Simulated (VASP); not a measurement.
BiO: relaxation of cell and atoms with PBE+D3(BJ)

BiO:

```xyz
2
Lattice="1.9999 1.1546 3.1223 -1.9999 1.1546 3.1223 0.0000 -2.3093 3.1223" Properties=species:S:1:pos:R:3 pbc="T T T"
Bi    0.0000    0.0000    0.0681
O     0.0000    0.0000    2.5078
```

The cell comes from a database or a generator and needn't be the stable form of this composition.

| Item | Value |
| --- | --- |
| Program | VASP 6.6.1 |
| Task | relaxation of cell and atoms |
| Functional | PBE |
| Dispersion | D3(BJ) |
| Potentials or basis | VASP PAW PBE potentials, release 64 (Bi_d, O) |
| Cutoff | 600 eV |
| k mesh | 8 × 8 × 8 |
| Occupations | fermi-dirac, width 0.05 eV |
| Spin | no spin polarisation |
| Ladder | gaps |
| Further INCAR settings | ALGO = Normal; EDIFF = 1e-06; IBRION = 2; EDIFFG = -0.02; NSW = 40; ISIF = 3 |

- Relaxed volume: 21.20 Å³/atom
- Relaxed cell: a = 3.857 Å, b = 3.857 Å, c = 3.857 Å, α = 62.00°, β = 62.00°, γ = 62.00°
- Space group after relaxing (to 0.05 Å): R3m (No. 160)
- Energy gained by relaxing: 2.1 meV/atom
- Ionic steps: 4
- Pressure after relaxing: 0.0 GPa
- Band gap on the k mesh: none (metal or under the smearing width)
- Dispersion energy per atom: -0.270 eV

Stress tensor (GPa, compression positive):
```
 0.07  0.00  0.00
 0.00  0.07  0.00
 0.00  0.00 -0.15
```

Step by step:
```csv
step,energy change (eV),largest force (eV/Å),pressure (GPa),volume (Å³)
1,0.0000,0.0128,-1.60,43.26
2,-0.0028,0.0047,1.00,41.92
3,-0.0043,0.0023,-0.01,42.41
4,-0.0043,0.0018,0.00,42.40
```

Final structure:
```
CELL_PARAMETERS angstrom
1.98665 1.14699 3.10099
-1.98665 1.14699 3.10099
0.00000 -2.29398 3.10099
ATOMIC_POSITIONS crystal
Bi 0.00731 0.00731 0.00731
O 0.26769 0.26769 0.26769
```

Levels at points of the mesh, in eV from the Fermi level:
```csv
k point,band 8,band 9,band 10,band 11,band 12,band 13
"(0.00, 0.00, 0.00)",-4.47,-4.47,-4.22,2.13,2.13,2.46
"(0.50, 0.00, 0.00)",-5.00,-4.76,-4.68,0.18,2.54,2.86
"(0.50, 0.50, 0.00)",-5.88,-5.59,-2.79,-2.03,3.24,3.25
"(0.50, 0.50, 0.50)",-5.23,-5.01,-5.01,0.39,2.32,2.32
```

Run time: 93 s on 1 thread of Intel(R) Xeon(R) Platinum 8259CL CPU @ 2.50GHz (Skylake/Cascade Lake), on a shared host, peak memory 0.22 GiB.

Caveat: spin-orbit coupling is left out, which moves the levels of the heavy elements; an odd number of electrons without spin polarisation forces a metal; a magnetic or distorted state may lie lower; pairwise dispersion overbinds metals, which lowers pressure and volume.
